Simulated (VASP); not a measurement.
# KRbBr2: structure and properties in VASP

Wanted: the relaxed cell of KRbBr2 and its properties. The steps: rough relaxation of the start cell, full relaxation (PBEsol), density, ELF and potential (PBEsol), bands along the symmetry lines (PBEsol), density of states (PBEsol) and elastic constants (PBEsol). The cell is invented: it takes the structure of a Materials Project entry for KRbCl2 (space group 166 there), with some of its atoms replaced by other elements, volume scaled by an estimate. It may not be a known or stable phase.

Main program and level: VASP 6.6.1; PBEsol; plane waves and PAW (Rb_sv, Br, K_sv); invented cell.

## (1) The starting structure

Before any relaxation, the start is as follows. The structure is trigonal, space group R-3m (No. 166). The conventional cell has a = 4.691 Å, b = 4.691 Å, c = 23.053 Å, α = 90.00°, β = 90.00°, γ = 120.00°. Rb has 6 Br at 3.38 Å nearest. Nearest to Br lie 3 K at 3.27 Å and 3 Rb at 3.38 Å. K has 6 Br at 3.27 Å nearest. It derives from KRbCl2. it takes the structure of a Materials Project entry for KRbCl2 (space group 166 there), with some of its atoms replaced by other elements, volume scaled by an estimate. Farther neighbours and most contacts between anions are not listed.

As a file:

```xyz
4
Lattice="2.3453 1.3540 7.6843 -2.3453 1.3540 7.6843 0.0000 -2.7081 7.6843" Properties=species:S:1:pos:R:3 pbc="T T T"
Rb    0.0000    0.0000   11.5265
Br    0.0000    0.0000   17.1959
Br    0.0000    0.0000    5.8571
K     0.0000    0.0000    0.0000
```

## (2) Rough relaxation of the start cell

The start is only an estimate, so a cheap relaxation brings it near a minimum before any careful run. PBEsol restores the gradient expansion of exchange and is tuned for the cells of solids.

File INCAR:

```
SYSTEM = KRbBr2
PREC = Normal
ENCUT = 400
EDIFF = 1E-05
NELM = 60
ISMEAR = 0
SIGMA = 0.05
LREAL = .FALSE.
ALGO = Fast
GGA = PS
NBANDS = 22
LORBIT = 11
LWAVE = .FALSE.
LCHARG = .FALSE.
KPAR = 2
IBRION = 2
NSW = 40
ISIF = 3
EDIFFG = -0.04
```

File POSCAR:

```
KRbBr2
1.0
    2.3452710000      1.3540430000      7.6843260000
   -2.3452710000      1.3540430000      7.6843260000
    0.0000000000     -2.7080860000      7.6843260000
Rb Br K
1 2 1
Direct
    0.5000000000      0.5000000000      0.5000000000
    0.7459299300      0.7459299300      0.7459299300
    0.2540700700      0.2540700700      0.2540700700
    0.0000000000      0.0000000000      0.0000000000
```

File KPOINTS:

```
Automatic mesh
0
Gamma
4 4 4
0 0 0
```

PAW data sets: Rb_sv, Br and K_sv (PBE family, release 64).

Started as:

```sh
mpirun -np 2 vasp_std
```

The program printed:

```text
[banner, memory and clock lines left out]
running    2 mpi-ranks, on    1 nodes
 distrk:  each k-point on    1 cores,    2 groups
 distr:  one band on    1 cores,    1 groups

 POSCAR found type information on POSCAR RbBrK
 POSCAR found :  3 types and       4 ions
|                                                                             |
|               ----> ADVICE to this user running VASP <----                  |
|                                                                             |
|     You enforced a specific xc type in the INCAR file but a different       |
|     [... a line on the potential file left out ...]
|     I HOPE YOU KNOW WHAT YOU ARE DOING!                                     |
|                                                                             |

 LDA part: xc-table for (Slater+PW92), standard interpolation
 POSCAR, INCAR and KPOINTS ok, starting setup
 FFT: planning ... GRIDC
 FFT: planning ... GRID_SOFT
 FFT: planning ... GRID
 WAVECAR not read
 entering main loop
       N       E                     dE             d eps       ncg     rms          rms(c)
DAV:   1     0.194448741615E+03    0.19445E+03   -0.11804E+04   572   0.102E+03
DAV:   2     0.519547968463E+00   -0.19393E+03   -0.18613E+03   824   0.248E+02
DAV:   3    -0.128811705452E+02   -0.13401E+02   -0.13363E+02   888   0.622E+01
DAV:   4    -0.131543640565E+02   -0.27319E+00   -0.27265E+00   848   0.831E+00
DAV:   5    -0.131589032501E+02   -0.45392E-02   -0.45389E-02   796   0.927E-01    0.442E+00
RMM:   6    -0.128073099345E+02    0.35159E+00   -0.55426E-01   572   0.249E+00    0.306E+00
RMM:   7    -0.127906808303E+02    0.16629E-01   -0.57477E-01   575   0.247E+00    0.139E+00
RMM:   8    -0.128001924164E+02   -0.95116E-02   -0.56416E-02   605   0.106E+00    0.249E-01
RMM:   9    -0.127986645554E+02    0.15279E-02   -0.12672E-02   665   0.447E-01    0.767E-02
RMM:  10    -0.127992923352E+02   -0.62778E-03   -0.32301E-03   727   0.214E-01    0.506E-02
RMM:  11    -0.127996275874E+02   -0.33525E-03   -0.12363E-03   683   0.151E-01    0.299E-02
RMM:  12    -0.127996826736E+02   -0.55086E-04   -0.66363E-04   708   0.845E-02    0.135E-02
RMM:  13    -0.127997167359E+02   -0.34062E-04   -0.35685E-04   660   0.581E-02    0.103E-02
RMM:  14    -0.127997383827E+02   -0.21647E-04   -0.19864E-04   519   0.390E-02    0.577E-03
RMM:  15    -0.127997501662E+02   -0.11784E-04   -0.11160E-04   450   0.283E-02    0.385E-03
RMM:  16    -0.127997571336E+02   -0.69674E-05   -0.64569E-05   429   0.218E-02
   1 F= -.12799757E+02 E0= -.12799757E+02  d E =-.127998E+02
 curvature:   0.00 expect dE= 0.000E+00 dE for cont linesearch  0.000E+00
 trial: gam= 0.00000 g(F)=  0.162E-05 g(S)=  0.529E-02 ort = 0.000E+00 (trialstep = 0.100E+01)
 search vector abs. value=  0.529E-02
 bond charge predicted
       N       E                     dE             d eps       ncg     rms          rms(c)
DAV:   1    -0.128396223287E+02   -0.39872E-01   -0.78760E-01   722   0.576E+00    0.109E+00
RMM:   2    -0.128099701589E+02    0.29652E-01   -0.54268E-02   581   0.148E+00    0.446E-01
RMM:   3    -0.128039024332E+02    0.60677E-02   -0.23450E-02   577   0.848E-01    0.260E-01
RMM:   4    -0.128036476219E+02    0.25481E-03   -0.20418E-03   634   0.281E-01    0.116E-01
RMM:   5    -0.128036548156E+02   -0.71937E-05   -0.72545E-04   700   0.133E-01    0.317E-02
RMM:   6    -0.128036760612E+02   -0.21246E-04   -0.19450E-04   621   0.674E-02    0.129E-02
RMM:   7    -0.128036836630E+02   -0.76018E-05   -0.77899E-05   521   0.380E-02
   2 F= -.12803684E+02 E0= -.12803684E+02  d E =-.392653E-02
 trial-energy change:   -0.003927  1 .order   -0.003934   -0.005294   -0.002574
 step:   1.9462(harm=  1.9462)  dis= 0.00038  next Energy=   -12.804909 (dE=-0.515E-02)
 bond charge predicted
       N       E                     dE             d eps       ncg     rms          rms(c)
DAV:   1    -0.128368379675E+02   -0.33162E-01   -0.69889E-01   680   0.542E+00    0.103E+00
RMM:   2    -0.128103822695E+02    0.26456E-01   -0.48356E-02   576   0.139E+00    0.416E-01
RMM:   3    -0.128050355669E+02    0.53467E-02   -0.20980E-02   572   0.799E-01    0.244E-01
RMM:   4    -0.128048246459E+02    0.21092E-03   -0.18192E-03   635   0.265E-01    0.105E-01
RMM:   5    -0.128048365195E+02   -0.11874E-04   -0.69101E-04   703   0.130E-01    0.312E-02
RMM:   6    -0.128048573744E+02   -0.20855E-04   -0.18744E-04   626   0.668E-02    0.122E-02
RMM:   7    -0.128048648400E+02   -0.74656E-05   -0.79345E-05   550   0.388E-02
   3 F= -.12804865E+02 E0= -.12804865E+02  d E =-.510771E-02
 curvature:  -0.97 expect dE=-0.107E-04 dE for cont linesearch -0.660E-08
 trial: gam= 0.00321 g(F)=  0.945E-05 g(S)=  0.155E-05 ort =-0.599E-05 (trialstep = 0.119E+01)
 search vector abs. value=  0.110E-04
 reached required accuracy - stopping structural energy minimisation
```

Elapsed: 80 s, on 2 MPI ranks of AMD EPYC 7571, shared host; peak memory 0.45 GiB; 2.6 min of CPU time.

The logs omit lines about the potential files and the build; timing stands in the text.

Parts of OUTCAR (step 2):

```text
ion  position               nearest neighbor table
   1  0.500  0.500  0.500-   3 3.38   3 3.38   2 3.38   2 3.38   3 3.38   2 3.38   4 4.70   4 4.70
                             4 4.70   4 4.70   4 4.70   4 4.70
   2  0.746  0.746  0.746-   4 3.27   4 3.27   4 3.27   1 3.38   1 3.38   1 3.38
   3  0.254  0.254  0.254-   4 3.27   4 3.27   4 3.27   1 3.38   1 3.38   1 3.38
   4  0.000  0.000  0.000-   2 3.27   2 3.27   3 3.27   3 3.27   2 3.27   3 3.27   1 4.70   1 4.70
                             1 4.70   1 4.70   1 4.70   1 4.70

  LATTYP: Found a trigonal (rhomboedric) cell.
 ALAT       =     8.1475514471
 COS(alpha) =     0.8342849658

 Subroutine GETGRP returns: Found 12 space group operations
 (whereof 12 operations were pure point group operations)

The static configuration has the point symmetry D_3d.

 Found     13 irreducible k-points:

   k-points           NKPTS =     13   k-points in BZ     NKDIM =     13   number of bands    NBANDS=     22

   dimension x,y,z NGX =    40 NGY =   40 NGZ =   40
   dimension x,y,z NGXF=    80 NGYF=   80 NGZF=   80

   ENCUT  =  400.0 eV  29.40 Ry    5.42 a.u.  13.29 13.29 13.29*2*pi/ulx,y,z

   NELECT =      32.0000    total number of electrons

 k-points in reciprocal lattice and weights: Automatic mesh
   0.00000000  0.00000000  0.00000000       0.016
   0.25000000  0.00000000  0.00000000       0.094
   0.50000000  0.00000000  0.00000000       0.047
   0.25000000  0.25000000  0.00000000       0.094
   0.50000000  0.25000000  0.00000000       0.188
  -0.25000000  0.25000000  0.00000000       0.094
   0.50000000  0.50000000  0.00000000       0.047
   0.25000000  0.25000000  0.25000000       0.031
   0.50000000  0.25000000  0.25000000       0.094
  -0.25000000  0.25000000  0.25000000       0.094
   0.50000000  0.50000000  0.25000000       0.094
  -0.25000000  0.50000000  0.25000000       0.094
   0.50000000  0.50000000  0.50000000       0.016

 average (electrostatic) potential at core
       1 -38.2784       2 -64.7667       3 -64.7667       4 -36.5438

 E-fermi :  -1.4664

 k-point     1 :       0.0000    0.0000    0.0000
  band No.  band energies     occupation
    ...
     12      -2.1416      2.00000
     13      -2.1416      2.00000
     14      -1.7796      2.00000
     15      -1.7795      2.00000
     16      -1.7741      2.00000
     17       2.4812      0.00000
     18       4.7894      0.00000
     19       5.4005      0.00000
     20       5.5774      0.00000
     21       5.5774      0.00000
    ...

 k-point     2 :       0.2500    0.0000    0.0000
  band No.  band energies     occupation
    ...
     12      -2.3671      2.00000
     13      -2.2335      2.00000
     14      -2.1387      2.00000
     15      -1.9314      2.00000
     16      -1.9019      2.00000
     17       3.6430      0.00000
     18       4.8336      0.00000
     19       5.2214      0.00000
     20       5.8001      0.00000
     21       6.4704      0.00000
    ...

 k-point     3 :       0.5000    0.0000    0.0000
  band No.  band energies     occupation
    ...
     12      -2.5817      2.00000
     13      -2.2749      2.00000
     14      -2.1291      2.00000
     15      -2.1073      2.00000
     16      -2.0235      2.00000
     17       4.4675      0.00000
     18       4.8224      0.00000
     19       5.4223      0.00000
     20       5.7457      0.00000
     21       7.0094      0.00000
    ...

  Total        0.0037859      0.0037859     -0.0099863      0.0000000     -0.0000000      0.0000000
  in kB        0.0403330      0.0403330     -0.1063874      0.0000000     -0.0000000      0.0000000
  external PRESSURE =      -0.0085738 kB  Pullay stress =       0.0000000 kB

  energy-cutoff  :      400.00
  volume of cell :      150.39
      direct lattice vectors                 reciprocal lattice vectors
     2.366526557  1.366314906  7.751966945     0.211280114  0.121982616  0.042999839
    -2.366526557  1.366314906  7.751966945    -0.211280114  0.121982616  0.042999839
     0.000000000 -2.732629811  7.751966945     0.000000000 -0.243965232  0.042999839

 POSITION                                       TOTAL-FORCE (eV/Angst)
 -----------------------------------------------------------------------------------
      0.00000      0.00000     11.62795        -0.000000      0.000000     -0.000000
      0.00000      0.00000     17.34766         0.000000      0.000000      0.009896
      0.00000      0.00000      5.90824        -0.000000     -0.000000     -0.009896
      0.00000     -0.00000      0.00000         0.000000      0.000000      0.000000
 -----------------------------------------------------------------------------------
    total drift:                               -0.000000      0.000000     -0.000000

  FREE ENERGIE OF THE ION-ELECTRON SYSTEM (eV)
  ---------------------------------------------------
  free  energy   TOTEN  =       -12.8048648400 eV

  energy  without entropy=      -12.8048648400  energy(sigma->0) =      -12.80486484

 reached required accuracy - stopping structural energy minimisation

 total charge
# of ion       s       p       d       tot
------------------------------------------
    1        1.938   5.354   0.025   7.318
    2        1.592   3.281   0.001   4.875
    3        1.592   3.281   0.001   4.875
    4        1.956   5.566   0.025   7.547
--------------------------------------------------
tot          7.078  17.483   0.052  24.613

[... 3 further parts left out ...]
```

CONTCAR:

```
KRbBr2
   1.00000000000000
     2.3665265568740828    1.3663149057470807    7.7519669446547015
    -2.3665265568740828    1.3663149057470807    7.7519669446547015
     0.0000000000000000   -2.7326298114941614    7.7519669446547015
  Rb              Br              K
     1     2     1
Direct
     0.5000000000000000    0.5000000000000000    0.5000000000000000
     0.7459465853493059    0.7459465853493059    0.7459465853493059
     0.2540534146506941    0.2540534146506941    0.2540534146506941
     0.0000000000000000    0.0000000000000000    0.0000000000000000
```

The gap is read on the k-mesh alone, so it is an upper bound where the band edges lie off the mesh. This relaxation is a rough one on cheap settings, only to bring the start near its minimum. The PAW data sets were made with PBE, which is usual practice but a small mismatch for other functionals. The run keeps the 12 symmetry operations of its start, so it cannot find a distortion of lower symmetry.

The steps of the relaxation:

```
step  energy less that of the first step (eV)  largest force (eV/Å)  pressure (GPa)  volume (Å³)
   1                                   0.0000                0.0041            0.42       146.41
   2                                  -0.0039                0.0072            0.20       148.45
   3                                  -0.0051                0.0099            0.00       150.39
```

```
conventional cell, symmetrised  before   after  change
                         a (Å)   4.691   4.733  +0.9 %
                         b (Å)   4.691   4.733  +0.9 %
                         c (Å)  23.053  23.256  +0.9 %
              volume (Å³/atom)   36.60   37.60  +2.7 %
```

The relaxed structure:

```xyz
4
Lattice="2.3665 1.3663 7.7520 -2.3665 1.3663 7.7520 0.0000 -2.7326 7.7520" Properties=species:S:1:pos:R:3 pbc="T T T"
Rb    0.0000    0.0000   11.6280
Br    0.0000    0.0000   17.3477
Br    0.0000    0.0000    5.9082
K     0.0000    0.0000    0.0000
```

Numbers from this step:

```yaml
electrons: 32
bands: 22
irreducible_k_points: 13
symmetry_operations: 12
free_energy_toten: -12.80 eV
fermi_energy: -1.466 eV
pressure: -8.57e-4 GPa
metallic: no
valence_top_at_k: 0, 0, 0
conduction_bottom_at_k: 0, 0, 0
least_direct_gap_at_k: 0, 0, 0
scf_cycles_over_all_ionic_steps: 30
gap_on_the_k_mesh: 4.255 eV
least_direct_gap_on_the_k_mesh: 4.255 eV
```

It ends with a largest force of 0.010 eV/Å and a pressure of 0.00 GPa.

(Part 1 of 3 ends here.)

[Lines on the potential files, build, host, timing and source positions are cut from VASP's logs without a mark.]

[Logs are printed without paths, hosts, clocks, repeated set-up lines and the standing remarks that a program may print on its own settings, such as how far it seeks lower states.]

[Hosts, paths, dates, database ids (printed as entryN), source tags and the programs' standing remarks are cut or masked in the printed files.]

[A measured line is paired with the nearest computed mode of its activity, which favours agreement.]

[In band tables of VASP the shares of atoms and orbitals are scaled to a sum of 1 inside the atoms' spheres.]
